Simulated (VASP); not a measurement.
# Ta2O5 (P2/m) in VASP: notebook

The runs below take Ta2O5 through single point, with r2SCAN.

All numbers are computed with VASP 6.6.1; they aren't measurements. Logs are shortened: lines on timing, memory, paths and dates and some standing lists are left out, and cuts for length are marked.

## Step 1: The cell of the first run

The structure is monoclinic, space group P2/m (No. 10). The conventional cell has a = 3.671 Å, b = 3.857 Å, c = 6.466 Å, α = 90.00°, β = 96.44°, γ = 90.00°. Ta (site symmetry 2/m) has 6 O at 1.93 to 2.28 Å within 2.6 Å. Within 2.4 Å of Ta (site symmetry 2/m) lie 6 O at 1.84 to 2.07 Å. O (site symmetry 2/m) has 2 Ta at 1.93 Å within 2.6 Å. O (site symmetry m) has 3 Ta at 2.06 to 2.28 Å and 2 O at 2.32 to 2.61 Å within 2.7 Å. Within 2.7 Å of O (site symmetry 2/m) lie 2 Ta at 1.93 Å and 4 O at 2.66 Å. O (site symmetry 2/m) has 2 Ta at 1.84 Å within 2.4 Å.

## Step 2: Single point, r2SCAN (strain +0.1125 x Voigt [0, 0, 0, 0, 1, 0])

POSCAR

```
Ta2O5
1.0
    3.6656528721      0.0000000000      0.2061929741
    0.0000000000      3.8573466781      0.0000000000
    0.3631605599      0.0000000000      6.4561877307
Ta O
2 5
Direct
    0.5000000000      0.0000000000      0.5000000000
    0.0000000000      0.0000000000      0.0000000000
    0.5000000000      0.5000000000      0.5000000000
    0.0000000000      0.0000000000      0.6796671575
    0.0000000000      0.5000000000      0.0000000000
    0.5000000000      0.0000000000      0.0000000000
    0.0000000000      0.0000000000      0.3203328425
```

INCAR.step1

```
SYSTEM = Ta2O5
ALGO = Normal
EDIFF = 1E-4
ENCUT = 520
GGA = PE
ISMEAR = 0
LASPH = .True.
LCHARG = .False.
LREAL = .False.
LWAVE = .True.
NBANDS = 35
NELM = 60
PREC = Accurate
SIGMA = 0.05
```

INCAR.step2

```
SYSTEM = Ta2O5
ALGO = Normal
EDIFF = 1E-7
ENCUT = 520
ISIF = 2
ISMEAR = 0
ISTART = 1
LASPH = .True.
LCHARG = .True.
LELF = .True.
LMIXTAU = .True.
LREAL = .False.
LVHAR = .True.
LWAVE = .False.
METAGGA = R2SCAN
NBANDS = 35
NELM = 60
PREC = Accurate
SIGMA = 0.05
```

KPOINTS

```
k-points
0
Gamma
  8 8 4
  0 0 0
```

Potentials or basis: VASP PAW PBE potentials, release 64 (Ta_pv, O).

Run with:

```console
$ cat potpaw_PBE.64/Ta_pv/POTCAR potpaw_PBE.64/O/POTCAR > POTCAR
$ cp INCAR.step1 INCAR
$ mpirun -np 1 vasp_std > vasp.out
$ cp INCAR.step2 INCAR
$ mpirun -np 1 vasp_std > vasp.out
```

OUTCAR:

```text
SYSTEM = Ta2O5
   EDIFF = 1E-7
   ENCUT = 520
   ISIF = 2
   ISMEAR = 0
   ISTART = 1
   LASPH = .True.
   LREAL = .False.
   METAGGA = R2SCAN
   NELM = 60
   PREC = Accurate

 ion  position               nearest neighbor table
   1  0.500  0.000  0.500-   3 1.93   3 1.93   7 2.06   4 2.06   4 2.28   7 2.28   2 3.53   2 3.53

   2  0.000  0.000  0.000-   6 1.84   6 1.84   5 1.93   5 1.93   4 2.07   7 2.07   1 3.53   1 3.53

   3  0.500  0.500  0.500-   1 1.93   1 1.93
   4  0.000  0.000  0.680-   1 2.06   2 2.07   1 2.28
   5  0.000  0.500  0.000-   2 1.93   2 1.93
   6  0.500  0.000  0.000-   2 1.84   2 1.84
   7  0.000  0.000  0.320-   1 2.06   2 2.07   1 2.28

  LATTYP: Found a simple monoclinic cell.
 ALAT       =     3.6714474695
 B/A-ratio  =     1.0506337651
 C/A-ratio  =     1.7612654433
 COS(beta)  =    -0.1121451657

  Lattice vectors:

 A1 = (   3.6656528721,   0.0000000000,   0.2061929741)
 A2 = (   0.0000000000,  -3.8573466781,   0.0000000000)
 A3 = (  -0.3631605599,   0.0000000000,  -6.4561877307)

Analysis of symmetry for initial positions (statically):
=====================================================================
 Subroutine PRICEL returns:
 Original cell was already a primitive cell.

 Routine SETGRP: Setting up the symmetry group for a
 simple monoclinic supercell.

 Subroutine GETGRP returns: Found  4 space group operations
 (whereof  4 operations were pure point group operations)
 out of a pool of  4 trial point group operations.

The static configuration has the point symmetry C_2h.

Analysis of symmetry for dynamics (positions and initial velocities):
=====================================================================
 Subroutine PRICEL returns:
 Original cell was already a primitive cell.

 Routine SETGRP: Setting up the symmetry group for a
 simple monoclinic supercell.

 Subroutine GETGRP returns: Found  4 space group operations
 (whereof  4 operations were pure point group operations)
 out of a pool of  4 trial point group operations.

The dynamic configuration has the point symmetry C_2h.

 Subroutine INISYM returns: Found  4 space group operations
 (whereof  4 operations are pure point group operations),
 and found     1 'primitive' translations

----------------------------------------------------------------------------------------

                                     Primitive cell

  volume of cell :      90.9997

  direct lattice vectors                    reciprocal lattice vectors
     3.665652872  0.000000000  0.206192974     0.273668604  0.000000000 -0.015393859
     0.000000000  3.857346678  0.000000000     0.000000000  0.259245560  0.000000000
     0.363160560  0.000000000  6.456187731    -0.008740227  0.000000000  0.155381805

  length of vectors
     3.671447470  3.857346678  6.466393555     0.274101215  0.259245560  0.155627430

  position of ions in fractional coordinates (direct lattice)
     0.500000000  0.000000000  0.500000000
     0.000000000  0.000000000  0.000000000
     0.500000000  0.500000000  0.500000000
     0.000000000  0.000000000  0.679667157
     0.000000000  0.500000000  0.000000000
     0.500000000  0.000000000  0.000000000
     0.000000000  0.000000000  0.320332843

  ion indices of the primitive-cell ions
   primitive index   ion index
                 1           1
                 2           2
                 3           3
                 4           4
                 5           5
                 6           6
                 7           7

----------------------------------------------------------------------------------------

 KPOINTS: k-points

Automatic generation of k-mesh.
 Grid dimensions read from file:
 generate k-points for:    8    8    4

 Generating k-lattice:

  Cartesian coordinates                     Fractional coordinates (reciprocal lattice)
     0.034208576  0.000000000 -0.001924232     0.125000000  0.000000000  0.000000000
     0.000000000  0.032405695  0.000000000     0.000000000  0.125000000  0.000000000
    -0.002185057  0.000000000  0.038845451     0.000000000  0.000000000  0.250000000

  Length of vectors
     0.034262652  0.032405695  0.038906858

  Shift w.r.t. Gamma in fractional coordinates (k-lattice)
     0.000000000  0.000000000  0.000000000

 Subroutine IBZKPT returns following result:
 ===========================================

 Found     90 irreducible k-points:

 Following reciprocal coordinates:
            Coordinates               Weight
  0.000000  0.000000  0.000000      1.000000
  0.125000  0.000000 -0.000000      2.000000
  0.250000  0.000000 -0.000000      2.000000
  0.375000  0.000000 -0.000000      2.000000
  0.500000  0.000000 -0.000000      1.000000
  0.000000  0.125000  0.000000      2.000000
[... 16 lines left out ...]
  0.250000  0.500000 -0.000000      2.000000
  0.375000  0.500000 -0.000000      2.000000
 [... further k-points ...]
   k-points           NKPTS =     90   k-points in BZ     NKDIM =     90   number of bands    NBANDS=     35
   number of dos      NEDOS =    301   number of ions     NIONS =      7
   total plane-waves  NPLWV =  40320
   dimension x,y,z NGX =    28 NGY =   30 NGZ =   48
   dimension x,y,z NGXF=    56 NGYF=   60 NGZF=   96
   ions per type =               2   5
   NGX,Y,Z   is equivalent  to a cutoff of  12.68, 12.93, 12.34 a.u.
   NGXF,Y,Z  is equivalent  to a cutoff of  25.36, 25.86, 24.68 a.u.
 SYSTEM =  Ta2O5
   PREC   = accura    normal or accurate (medium, high low for compatibility)
   ISTART =      1    job   : 0-new  1-cont  2-samecut
   ICHARG =      0    charge: 1-file 2-atom 10-const
   ISPIN  =      1    spin polarized calculation?
   LNONCOLLINEAR =      F non collinear calculations
   LSORBIT =      F    spin-orbit coupling
   LASPH  =      T    aspherical Exc in radial PAW
   ENCUT  =  520.0 eV  38.22 Ry    6.18 a.u.   6.83  7.17 12.02*2*pi/ulx,y,z
   NELM   =     60;   NELMIN=  2; NELMDL=  0     # of ELM steps
   EDIFF  = 0.1E-06   stopping-criterion for ELM
   LREAL  =      F    real-space projection
   EDIFFG = 0.1E-05   stopping-criterion for IOM
   NSW    =      0    number of steps for IOM
   IBRION =     -1    ionic relax: 0-MD 1-quasi-New 2-CG
   NFREE  =      0    steps in history (QN), initial steepest desc. (CG)
   ISIF   =      2    stress and relaxation
   ISYM   =      2    0-nonsym 1-usesym 2-fastsym
   POTIM  = 0.5000    time-step for ionic-motion
   TEBEG  =    0.0;   TEEND  =   0.0 temperature during run
   PSTRESS=    0.0 pullay stress
   NELECT =      52.0000    total number of electrons
   NUPDOWN=      -1.0000    fix difference up-down
   EMIN   =  10.00;   EMAX   =-10.00  energy-range for DOS
   EFERMI =   0.00;   METHOD = LEGACY
   ISMEAR =     0;   SIGMA  =   0.05  broadening in eV -4-tet -1-fermi 0-gaus
   EFERMI_NEDOS =   21; number of points for ismear=-14 and -15
   IALGO  =     38    algorithm
   IMIX   =      4    mixing-type and parameters
     AMIX     =   0.40;   BMIX     =  1.00
     AMIX_MAG =   1.60;   BMIX_MAG =  1.00
  volume/ion in A,a.u.               =      13.00        87.73
  Fermi-wavevector in a.u.,A,eV,Ry     =   1.358509  2.567211 25.110204  1.845548
  Thomas-Fermi vector in A             =   2.485337
   LORBIT       =      0    0 simple, 1 ext, 2 COOP (PROOUT), +10 PAW based schemes
   METAGGA = R2SCAN    functional components
   LHFCALC =     F    Hartree Fock is set to
   AEXX    =    0.0000 exact exchange contribution
   IVDW    =     0    specifies the selected vdW correction
   LEPSILON=     F    determine dielectric tensor
   LRPA    =     F    only Hartree local field effects (RPA)
 non-spin polarized calculation
 Gauss-broadening in eV      SIGMA  =   0.05
  energy-cutoff  :      520.00
  volume of cell :       91.00
 maximum number of plane-waves:      2476
   NGX = 13   NGY = 15   NGZ = 25

 number of electron      52.0000008 magnetization

 Free energy of the ion-electron system (eV)
  ---------------------------------------------------
  ext. energy  EPLUGINS =         0.00000000
  ---------------------------------------------------
  free energy    TOTEN  =      -146.01664838 eV

  energy without entropy =     -146.01664838  energy(sigma->0) =     -146.01664838

 E-fermi :   2.3783     XC(G=0): -11.1308

 val. band max:        2.0673372815   @ k =   0.5000   0.5000   0.5000
 cond. band min:       2.6062275795   @ k =   0.0000   0.0000   0.0000
 fundamental gap:      0.5388902980
 Fermi energy:         2.3782563742

 k-point     1 :       0.0000    0.0000    0.0000
  band No.  band energies     occupation
      1     -35.8451      2.00000
      2     -35.5206      2.00000
      3     -35.4113      2.00000
      4     -33.6168      2.00000
      5     -33.4742      2.00000
      6     -33.2508      2.00000
[... 27 lines left out ...]
     34       8.5805      0.00000
     35       9.3121      0.00000

 k-point     2 :       0.1250    0.0000   -0.0000
  band No.  band energies     occupation
      1     -35.8423      2.00000
      2     -35.5199      2.00000
      3     -35.4279      2.00000
      4     -33.6544      2.00000
      5     -33.4783      2.00000
      6     -33.2492      2.00000
[... 27 lines left out ...]
     34       8.6758      0.00000
     35       8.9618      0.00000

 k-point     3 :       0.2500    0.0000   -0.0000
  band No.  band energies     occupation
      1     -35.8358      2.00000
      2     -35.5182      2.00000
      3     -35.4674      2.00000
      4     -33.7492      2.00000
      5     -33.4818      2.00000
      6     -33.2452      2.00000
[... 27 lines left out ...]
     34       8.5414      0.00000
     35       9.1670      0.00000
[... 723 lines left out ...]
 k-point    23 :       0.2500    0.5000   -0.0000
  band No.  band energies     occupation
      1     -35.8308      2.00000
      2     -35.6521      2.00000
      3     -35.4624      2.00000
      4     -33.7437      2.00000
      5     -33.4762      2.00000
      6     -33.3913      2.00000
[... 27 lines left out ...]
     34       9.6819      0.00000
     35      11.1823      0.00000

 k-point    24 :       0.3750    0.5000   -0.0000
  band No.  band energies     occupation
      1     -35.8246      2.00000
      2     -35.6501      2.00000
      3     -35.5010      2.00000
      4     -33.8386      2.00000
      5     -33.4762      2.00000
      6     -33.3869      2.00000
[... 27 lines left out ...]
     34      10.3968      0.00000
     35      11.1452      0.00000

 [... further k-points ...]

------------------------ aborting loop because EDIFF is reached ----------------------------------------

  FORCE on cell =-STRESS in cart. coord.  units (eV):
  Direction    XX          YY          ZZ          XY          YZ          ZX
  --------------------------------------------------------------------------------------
  -------------------------------------------------------------------------------------
  Total        2.2786315      1.0291688      1.4232932      0.0000000      0.0000000     -4.4635425
  in kB       40.1185136     18.1199645     25.0590799      0.0000000      0.0000000    -78.5869462
  external PRESSURE =      27.7658527 kB  Pullay stress =       0.0000000 kB

 VOLUME and BASIS-vectors are now :
 -----------------------------------------------------------------------------
  energy-cutoff  :      520.00
  volume of cell :       91.00
      direct lattice vectors                 reciprocal lattice vectors
     3.665652872  0.000000000  0.206192974     0.273668604  0.000000000 -0.015393859
     0.000000000  3.857346678  0.000000000     0.000000000  0.259245560  0.000000000
     0.363160560  0.000000000  6.456187731    -0.008740227  0.000000000  0.155381805

 POSITION                                       TOTAL-FORCE (eV/Angst)
 -----------------------------------------------------------------------------------
      2.01441      0.00000      3.33119        -0.000000      0.000000      0.000000
      0.00000      0.00000      0.00000        -0.000000      0.000000      0.000000
      2.01441      1.92867      3.33119        -0.000000      0.000000      0.000000
      0.24683      0.00000      4.38806         0.433181      0.000000      0.083185
      0.00000      1.92867      0.00000        -0.000000      0.000000      0.000000
      1.83283      0.00000      0.10310        -0.000000      0.000000      0.000000
      0.11633      0.00000      2.06813        -0.433181      0.000000     -0.083185
 -----------------------------------------------------------------------------------
    total drift:                                0.000000      0.000000      0.000000

  FREE ENERGIE OF THE ION-ELECTRON SYSTEM (eV)
  ---------------------------------------------------
  free  energy   TOTEN  =      -146.0166483782 eV

  energy  without entropy=     -146.0166483782  energy(sigma->0) =     -146.01664838
```

Run time: 16 min. Hardware: 1 thread of Intel Xeon 6975P-C (Granite Rapids), shared host; peak memory 0.35 GiB.

Results:

```
Free energy            : -146.0166 eV
Pressure               : 2.8 GPa
Largest force          : 0.441 eV/Å
Band gap on the k mesh : 0.54 eV (least direct gap 1.05 eV)
```

Forces in eV/Å, atoms in the order of the input:
```
Ta   0.000  0.000  0.000
Ta   0.000  0.000  0.000
O    0.000  0.000  0.000
O    0.433  0.000  0.083
O    0.000  0.000  0.000
O    0.000  0.000  0.000
O   -0.433  0.000 -0.083
```

Levels at points of the mesh, in eV from the valence-band top:
```
           k point  band 24  band 25  band 26  band 27  band 28  band 29
(0.00, 0.00, 0.00)    -1.07    -0.95    -0.77     0.54     1.20     1.78
(0.50, 0.00, 0.00)    -1.71    -1.38    -1.33     0.66     0.98     2.88
(0.00, 0.50, 0.00)    -1.82    -1.40    -0.92     0.80     2.85     4.24
(0.50, 0.50, 0.00)    -1.62    -1.10     0.00     1.05     3.54     3.94
(0.00, 0.00, 0.50)    -1.44    -0.96    -0.77     1.22     1.40     2.08
(0.50, 0.00, 0.50)    -1.63    -1.33    -1.22     0.68     1.29     2.04
(0.00, 0.50, 0.50)    -1.80    -1.66    -1.59     1.63     2.99     4.25
(0.50, 0.50, 0.50)    -2.47    -0.99     0.00     1.37     3.31     3.97
```

Caveat: the cell differs from its parent crystal (strain +0.1125 x Voigt [0, 0, 0, 0, 1, 0]); the PAW data sets were made with another functional, which shifts forces and pressure a little; spin-orbit coupling is left out, which moves the levels of the heavy elements. A k mesh can miss the band edges.

## Step 3: Single point, r2SCAN (strain +0.0937 x Voigt [0, 0, 0, 0, 1, 0])

POSCAR, as its differences from that of step 2:

```diff
@@ -2,5 +2,5 @@
 1.0
-    3.6656528721      0.0000000000      0.2061929741
+    3.6656528721      0.0000000000      0.1717358371
     0.0000000000      3.8573466781      0.0000000000
-    0.3631605599      0.0000000000      6.4561877307
+    0.3024723952      0.0000000000      6.4561877307
 Ta O
```

INCAR.step1

```
PREC = Accurate
ENCUT = 520
ISMEAR = 0
SIGMA = 0.05
LREAL = False
LASPH = True
NELM = 60
NBANDS = 35
GGA = PE
ALGO = Normal
EDIFF = 1E-4
LWAVE = True
LCHARG = False
```

INCAR.step2

```
PREC = Accurate
ENCUT = 520
EDIFF = 1E-6
ISMEAR = 0
SIGMA = 0.05
LREAL = False
LASPH = True
NELM = 60
ALGO = Normal
ISIF = 2
LWAVE = False
LCHARG = True
METAGGA = R2SCAN
LMIXTAU = True
LELF = True
LVHAR = True
NBANDS = 35
ISTART = 1
```

KPOINTS

```
regular mesh
0
Gamma
  8 8 4
```

Potentials or basis: VASP PAW PBE potentials, release 64 (Ta_pv, O).

Run with:

```console
$ cat potpaw_PBE.64/Ta_pv/POTCAR potpaw_PBE.64/O/POTCAR > POTCAR
$ cp INCAR.step1 INCAR
$ mpirun -np 1 vasp_std > vasp.out
$ cp INCAR.step2 INCAR
$ mpirun -np 1 vasp_std > vasp.out
```

It took 15 min on 1 thread of Intel Xeon 6975P-C (Granite Rapids), shared host; peak memory 0.35 GiB.

Results (log left out):

```yaml
Free_energy: -146.0948 eV
Pressure: 2.3 GPa
Largest_force: 0.395 eV/Å
Band_gap_on_the_k_mesh: 0.60 eV (least direct gap 1.00 eV)
```

Forces in eV/Å, atoms in the order of the input:
```
Ta   0.000  0.000  0.000
Ta   0.000  0.000  0.000
O    0.000  0.000  0.000
O    0.392  0.000  0.050
O    0.000  0.000  0.000
O    0.000  0.000  0.000
O   -0.392  0.000 -0.050
```

Stress tensor (GPa, compression positive):
```
 3.26  0.00 -6.43
 0.00  1.72  0.00
-6.43  0.00  1.92
```

Levels at points of the mesh, in eV from the valence-band top:
```tsv
k point	band 24	band 25	band 26	band 27	band 28	band 29
(0.00, 0.00, 0.00)	-1.07	-0.94	-0.76	0.60	1.20	1.72
(0.50, 0.00, 0.00)	-1.70	-1.37	-1.32	0.64	0.93	2.82
(0.00, 0.50, 0.00)	-1.80	-1.44	-0.92	0.87	2.77	4.23
(0.50, 0.50, 0.00)	-1.64	-1.09	0.00	1.00	3.59	3.92
(0.00, 0.00, 0.50)	-1.43	-0.96	-0.77	1.22	1.41	1.99
(0.50, 0.00, 0.50)	-1.63	-1.33	-1.21	0.67	1.24	2.00
(0.00, 0.50, 0.50)	-1.80	-1.68	-1.58	1.64	3.07	4.24
(0.50, 0.50, 0.50)	-2.47	-0.99	0.00	1.33	3.35	3.95
```

Caveat: the cell differs from its parent crystal (strain +0.0937 x Voigt [0, 0, 0, 0, 1, 0]); the PAW data sets were made with another functional, which shifts forces and pressure a little; spin-orbit coupling is left out, which moves the levels of the heavy elements. A k mesh can miss the band edges.
